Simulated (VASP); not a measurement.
# Pt2W (P1) in VASP: single point with PBEsol

Aim: the single point of Pt2W with PBEsol.

Program: VASP 6.6.1. These are calculated values, not measurements. Logs are shortened: lines on timing, memory, paths and dates and some standing lists are left out, and cuts for length are marked.

### Step 1. The cell of the first run

The typed cell holds 3 atoms: a = 4.806 Å, b = 4.806 Å, c = 4.806 Å, α = 146.47°, β = 131.29°, γ = 60.43°.

### Step 2. Single point, PBEsol (atoms moved at random)

The input, INCAR:

```
SYSTEM = Pt2W
PREC = Accurate
ENCUT = 520
EDIFF = 1E-7
ISMEAR = -1
SIGMA = 0.05
LREAL = .False.
LASPH = .True.
NELM = 80
ALGO = Fast
ISIF = 2
LWAVE = .False.
LCHARG = .False.
GGA = PS
NBANDS = 24
```

The input, KPOINTS:

```
regular mesh
0
Gamma
  12 12 12
  0 0 0
```

The input, POSCAR:

```
Pt2W
1.0
   -1.3863662500      1.9822029900      4.1532628050
    1.3863662500     -1.9822029900      4.1532628050
    1.3863662500      1.9822029900     -4.1532628050
Pt W
2 1
Direct
    0.3587520000      0.3553970000      0.0371780000
    0.6562810000      0.6409580000     -0.0287450000
   -0.0123290000      0.0027430000     -0.0103670000
```

Potentials or basis: VASP PAW PBE potentials, release 64 (Pt, W_sv).

On the command line:

```
cat potpaw_PBE.64/Pt/POTCAR potpaw_PBE.64/W_sv/POTCAR > POTCAR
mpirun -np 1 vasp_std > vasp.out
```

OUTCAR:

```text
SYSTEM = Pt2W
   PREC = Accurate
   ENCUT = 520
   EDIFF = 1E-7
   ISMEAR = -1
   LREAL = .False.
   LASPH = .True.
   NELM = 80
   ISIF = 2
   GGA = PS

 ion  position               nearest neighbor table
   1  0.359  0.355  0.037-   3 2.65   3 2.70   2 2.70   2 2.70   2 2.81   3 2.81   3 2.84   2 2.85
                             3 2.88   2 2.95
   2  0.656  0.641  0.971-   1 2.70   1 2.70   3 2.72   3 2.75   3 2.79   3 2.80   1 2.81   3 2.82
                             1 2.85   1 2.95
   3  0.988  0.003  0.990-   1 2.65   1 2.70   2 2.72   2 2.75   2 2.79   2 2.80   1 2.81   2 2.82
                             1 2.84   1 2.88

  LATTYP: Found a body centered orthorhombic cell.
 ALAT       =     2.7727325000
 B/A-ratio  =     1.4297830678
 C/A-ratio  =     2.9957904738

  Lattice vectors:

 A1 = (  -1.3863662500,   1.9822029900,   4.1532628050)
 A2 = (   1.3863662500,  -1.9822029900,   4.1532628050)
 A3 = (   1.3863662500,   1.9822029900,  -4.1532628050)

Analysis of symmetry for initial positions (statically):
=====================================================================
 Subroutine PRICEL returns:
 Original cell was already a primitive cell.

 Routine SETGRP: Setting up the symmetry group for a
 body centered orthorhombic supercell.

 Subroutine GETGRP returns: Found  1 space group operations
 (whereof  1 operations were pure point group operations)
 out of a pool of  8 trial point group operations.

The static configuration has the point symmetry C_1 .

Analysis of symmetry for dynamics (positions and initial velocities):
=====================================================================
 Subroutine PRICEL returns:
 Original cell was already a primitive cell.

 Routine SETGRP: Setting up the symmetry group for a
 body centered orthorhombic supercell.

 Subroutine GETGRP returns: Found  1 space group operations
 (whereof  1 operations were pure point group operations)
 out of a pool of  8 trial point group operations.

The dynamic configuration has the point symmetry C_1 .

 Subroutine INISYM returns: Found  1 space group operations
 (whereof  1 operations are pure point group operations),
 and found     1 'primitive' translations

----------------------------------------------------------------------------------------

                                     Primitive cell

  volume of cell :      45.6537

  direct lattice vectors                    reciprocal lattice vectors
    -1.386366250  1.982202990  4.153262805     0.000000000  0.252244600  0.120387277
     1.386366250 -1.982202990  4.153262805     0.360655058  0.000000000  0.120387277
     1.386366250  1.982202990 -4.153262805     0.360655058  0.252244600  0.000000000

  length of vectors
     4.806322087  4.806322087  4.806322087     0.279500330  0.380217263  0.440112950

  position of ions in fractional coordinates (direct lattice)
     0.358752000  0.355397000  0.037178000
     0.656281000  0.640958000  0.971255000
     0.987671000  0.002743000  0.989633000

  ion indices of the primitive-cell ions
   primitive index   ion index
                 1           1
                 2           2
                 3           3

----------------------------------------------------------------------------------------

 KPOINTS: regular mesh

Automatic generation of k-mesh.
 Grid dimensions read from file:
 generate k-points for:   12   12   12

 Generating k-lattice:

  Cartesian coordinates                     Fractional coordinates (reciprocal lattice)
     0.000000000  0.021020383  0.010032273     0.083333333  0.000000000  0.000000000
     0.030054588  0.000000000  0.010032273     0.000000000  0.083333333  0.000000000
     0.030054588  0.021020383  0.000000000     0.000000000  0.000000000  0.083333333

  Length of vectors
     0.023291694  0.031684772  0.036676079

  Shift w.r.t. Gamma in fractional coordinates (k-lattice)
     0.000000000  0.000000000  0.000000000

 Subroutine IBZKPT returns following result:
 ===========================================

 Found    868 irreducible k-points:

 Following reciprocal coordinates:
            Coordinates               Weight
  0.000000  0.000000  0.000000      1.000000
  0.083333  0.000000 -0.000000      2.000000
 -0.000000 -0.083333  0.083333      2.000000
  0.166667  0.000000 -0.000000      2.000000
 -0.000000 -0.166667  0.166667      2.000000
  0.250000 -0.000000  0.000000      2.000000
[... 16 lines left out ...]
  0.083333  0.166667 -0.250000      2.000000
  0.250000  0.083333  0.000000      2.000000
 [... further k-points ...]
   k-points           NKPTS =    868   k-points in BZ     NKDIM =    868   number of bands    NBANDS=     24
   number of dos      NEDOS =    301   number of ions     NIONS =      3
   total plane-waves  NPLWV =  46656
   dimension x,y,z NGX =    36 NGY =   36 NGZ =   36
   dimension x,y,z NGXF=    72 NGYF=   72 NGZF=   72
   ions per type =               2   1
   NGX,Y,Z   is equivalent  to a cutoff of  12.45, 12.45, 12.45 a.u.
   NGXF,Y,Z  is equivalent  to a cutoff of  24.90, 24.90, 24.90 a.u.
 SYSTEM =  Pt2W
   PREC   = accura    normal or accurate (medium, high low for compatibility)
   ISTART =      0    job   : 0-new  1-cont  2-samecut
   ICHARG =      2    charge: 1-file 2-atom 10-const
   ISPIN  =      1    spin polarized calculation?
   LNONCOLLINEAR =      F non collinear calculations
   LSORBIT =      F    spin-orbit coupling
   LASPH  =      T    aspherical Exc in radial PAW
   ENCUT  =  520.0 eV  38.22 Ry    6.18 a.u.   8.94  8.94  8.94*2*pi/ulx,y,z
   NELM   =     80;   NELMIN=  2; NELMDL= -5     # of ELM steps
   EDIFF  = 0.1E-06   stopping-criterion for ELM
   LREAL  =      F    real-space projection
   EDIFFG = 0.1E-05   stopping-criterion for IOM
   NSW    =      0    number of steps for IOM
   IBRION =     -1    ionic relax: 0-MD 1-quasi-New 2-CG
   NFREE  =      0    steps in history (QN), initial steepest desc. (CG)
   ISIF   =      2    stress and relaxation
   ISYM   =      2    0-nonsym 1-usesym 2-fastsym
   POTIM  = 0.5000    time-step for ionic-motion
   TEBEG  =    0.0;   TEEND  =   0.0 temperature during run
   PSTRESS=    0.0 pullay stress
   NELECT =      34.0000    total number of electrons
   NUPDOWN=      -1.0000    fix difference up-down
   EMIN   =  10.00;   EMAX   =-10.00  energy-range for DOS
   EFERMI =   0.00;   METHOD = LEGACY
   ISMEAR =    -1;   SIGMA  =   0.05  broadening in eV -4-tet -1-fermi 0-gaus
   EFERMI_NEDOS =   21; number of points for ismear=-14 and -15
   IALGO  =     68    algorithm
   IMIX   =      4    mixing-type and parameters
     AMIX     =   0.40;   BMIX     =  1.00
     AMIX_MAG =   1.60;   BMIX_MAG =  1.00
  volume/ion in A,a.u.               =      15.22       102.70
  Fermi-wavevector in a.u.,A,eV,Ry     =   1.483916  2.804195 29.960118  2.202007
  Thomas-Fermi vector in A             =   2.597518
   LORBIT       =      0    0 simple, 1 ext, 2 COOP (PROOUT), +10 PAW based schemes
   GGA     = PS    functional components
   LHFCALC =     F    Hartree Fock is set to
   AEXX    =    0.0000 exact exchange contribution
   IVDW    =     0    specifies the selected vdW correction
   LEPSILON=     F    determine dielectric tensor
   LRPA    =     F    only Hartree local field effects (RPA)
 non-spin polarized calculation
 RMM-DIIS sequential band-by-band and
  energy-cutoff  :      520.00
  volume of cell :       45.65
 maximum number of plane-waves:      1249
   NGX = 17   NGY = 17   NGZ = 17

 number of electron      34.0000001 magnetization

 Free energy of the ion-electron system (eV)
  ---------------------------------------------------
  ext. energy  EPLUGINS =         0.00000000
  ---------------------------------------------------
  free energy    TOTEN  =       -28.73786645 eV

  energy without entropy =      -28.72504311  energy(sigma->0) =      -28.73145478

 E-fermi :  11.6966     XC(G=0): -13.7214

 val. band max:       11.6950135706   @ k =   0.1667   0.4167   0.3333
 cond. band min:      11.6975968692   @ k =   0.4167   0.4167   0.0000
 fundamental gap:      0.0025832985
 Fermi energy:        11.6965820527

 k-point     1 :       0.0000    0.0000    0.0000
  band No.  band energies     occupation
      1     -62.9443      2.00000
      2     -27.1962      2.00000
      3     -27.1565      2.00000
      4     -26.6257      2.00000
      5       1.1247      2.00000
      6       5.3684      2.00000
[... 16 lines left out ...]
     23      20.1386      0.00000
     24      20.9313      0.00000

 k-point     2 :       0.0833    0.0000   -0.0000
  band No.  band energies     occupation
      1     -62.9443      2.00000
      2     -27.1962      2.00000
      3     -27.1577      2.00000
      4     -26.6257      2.00000
      5       1.2431      2.00000
      6       5.3057      2.00000
[... 16 lines left out ...]
     23      19.0543      0.00000
     24      20.1705      0.00000

 k-point     3 :      -0.0000   -0.0833    0.0833
  band No.  band energies     occupation
      1     -62.9443      2.00000
      2     -27.1960      2.00000
      3     -27.1578      2.00000
      4     -26.6258      2.00000
      5       1.2437      2.00000
      6       5.3186      2.00000
[... 16 lines left out ...]
     23      19.2797      0.00000
     24      19.8534      0.00000

 k-point     4 :       0.1667    0.0000   -0.0000
  band No.  band energies     occupation
      1     -62.9441      2.00000
      2     -27.1962      2.00000
      3     -27.1609      2.00000
      4     -26.6258      2.00000
      5       1.5892      2.00000
      6       5.1543      2.00000
[... 16 lines left out ...]
     23      18.2017      0.00000
     24      19.2997      0.00000

 k-point     5 :      -0.0000   -0.1667    0.1667
  band No.  band energies     occupation
      1     -62.9442      2.00000
      2     -27.1954      2.00000
      3     -27.1614      2.00000
      4     -26.6258      2.00000
      5       1.5922      2.00000
      6       5.2013      2.00000
[... 451 lines left out ...]
 k-point    22 :       0.0000   -0.2500    0.1667
  band No.  band energies     occupation
      1     -62.9408      2.00000
      2     -27.1901      2.00000
      3     -27.1557      2.00000
      4     -26.6805      2.00000
      5       1.8797      2.00000
      6       5.3363      2.00000
[... 16 lines left out ...]
     23      18.5792      0.00000
     24      19.8082      0.00000

 k-point    23 :       0.0833    0.1667   -0.2500
  band No.  band energies     occupation
      1     -62.9408      2.00000
      2     -27.1900      2.00000
      3     -27.1557      2.00000
      4     -26.6805      2.00000
      5       1.8816      2.00000
      6       5.3143      2.00000
[... 16 lines left out ...]
     23      18.5919      0.00000
     24      19.8041      0.00000

 k-point    24 :       0.2500    0.0833    0.0000
  band No.  band energies     occupation
      1     -62.9406      2.00000
      2     -27.1915      2.00000
      3     -27.1589      2.00000
      4     -26.6804      2.00000
      5       2.4372      2.00000
      6       4.9478      2.00000
[... 16 lines left out ...]
     23      18.8750      0.00000
     24      20.4772      0.00000

 [... further k-points ...]
[... 5 lines left out ...]
  --------------------------------------------------------------------------------------
  -------------------------------------------------------------------------------------
  Total       -0.7379823     -1.0739777     -0.9155592      0.2920019      0.0175565      0.0685110
  in kB      -25.8988836    -37.6903657    -32.1307989     10.2475674      0.6161323      2.4043363
  external PRESSURE =     -31.9066827 kB  Pullay stress =       0.0000000 kB

 VOLUME and BASIS-vectors are now :
 -----------------------------------------------------------------------------
  energy-cutoff  :      520.00
  volume of cell :       45.65
      direct lattice vectors                 reciprocal lattice vectors
    -1.386366250  1.982202990  4.153262805     0.000000000  0.252244600  0.120387277
     1.386366250 -1.982202990  4.153262805     0.360655058  0.000000000  0.120387277
     1.386366250  1.982202990 -4.153262805     0.360655058  0.252244600  0.000000000

 POSITION                                       TOTAL-FORCE (eV/Angst)
 -----------------------------------------------------------------------------------
      0.04689      0.08034      2.81164        -0.422022     -1.422872     -0.191384
      1.32527      1.95560      1.35390         0.491109      0.583637      0.021643
      0.00652      3.91398      0.00324        -0.069088      0.839235      0.169741
 -----------------------------------------------------------------------------------
    total drift:                               -0.000020      0.000068     -0.000002

  FREE ENERGIE OF THE ION-ELECTRON SYSTEM (eV)
  ---------------------------------------------------
  free  energy   TOTEN  =       -28.7378664518 eV

  energy  without entropy=      -28.7250431066  energy(sigma->0) =      -28.73145478
```

Run time: 44 min. Hardware: 1 thread of Intel Xeon Platinum 8175M at 2.50GHz (Skylake/Cascade Lake), shared host; peak memory 0.93 GiB.

Results:

```
Free energy            : -28.7379 eV
Pressure               : -3.2 GPa
Largest force          : 1.496 eV/Å
Band gap on the k mesh : zero (bands 17 and 18 overlap by 2.37 eV)
```

Forces on the atoms (eV/Å):
```
Pt  -0.422 -1.423 -0.191
Pt   0.491  0.584  0.022
W   -0.069  0.839  0.170
```

Caveat: the cell differs from its parent crystal (atoms moved at random); the cell stands under tension; the PAW data sets were made with another functional, which shifts forces and pressure a little; spin-orbit coupling is left out, which moves the levels of the heavy elements.
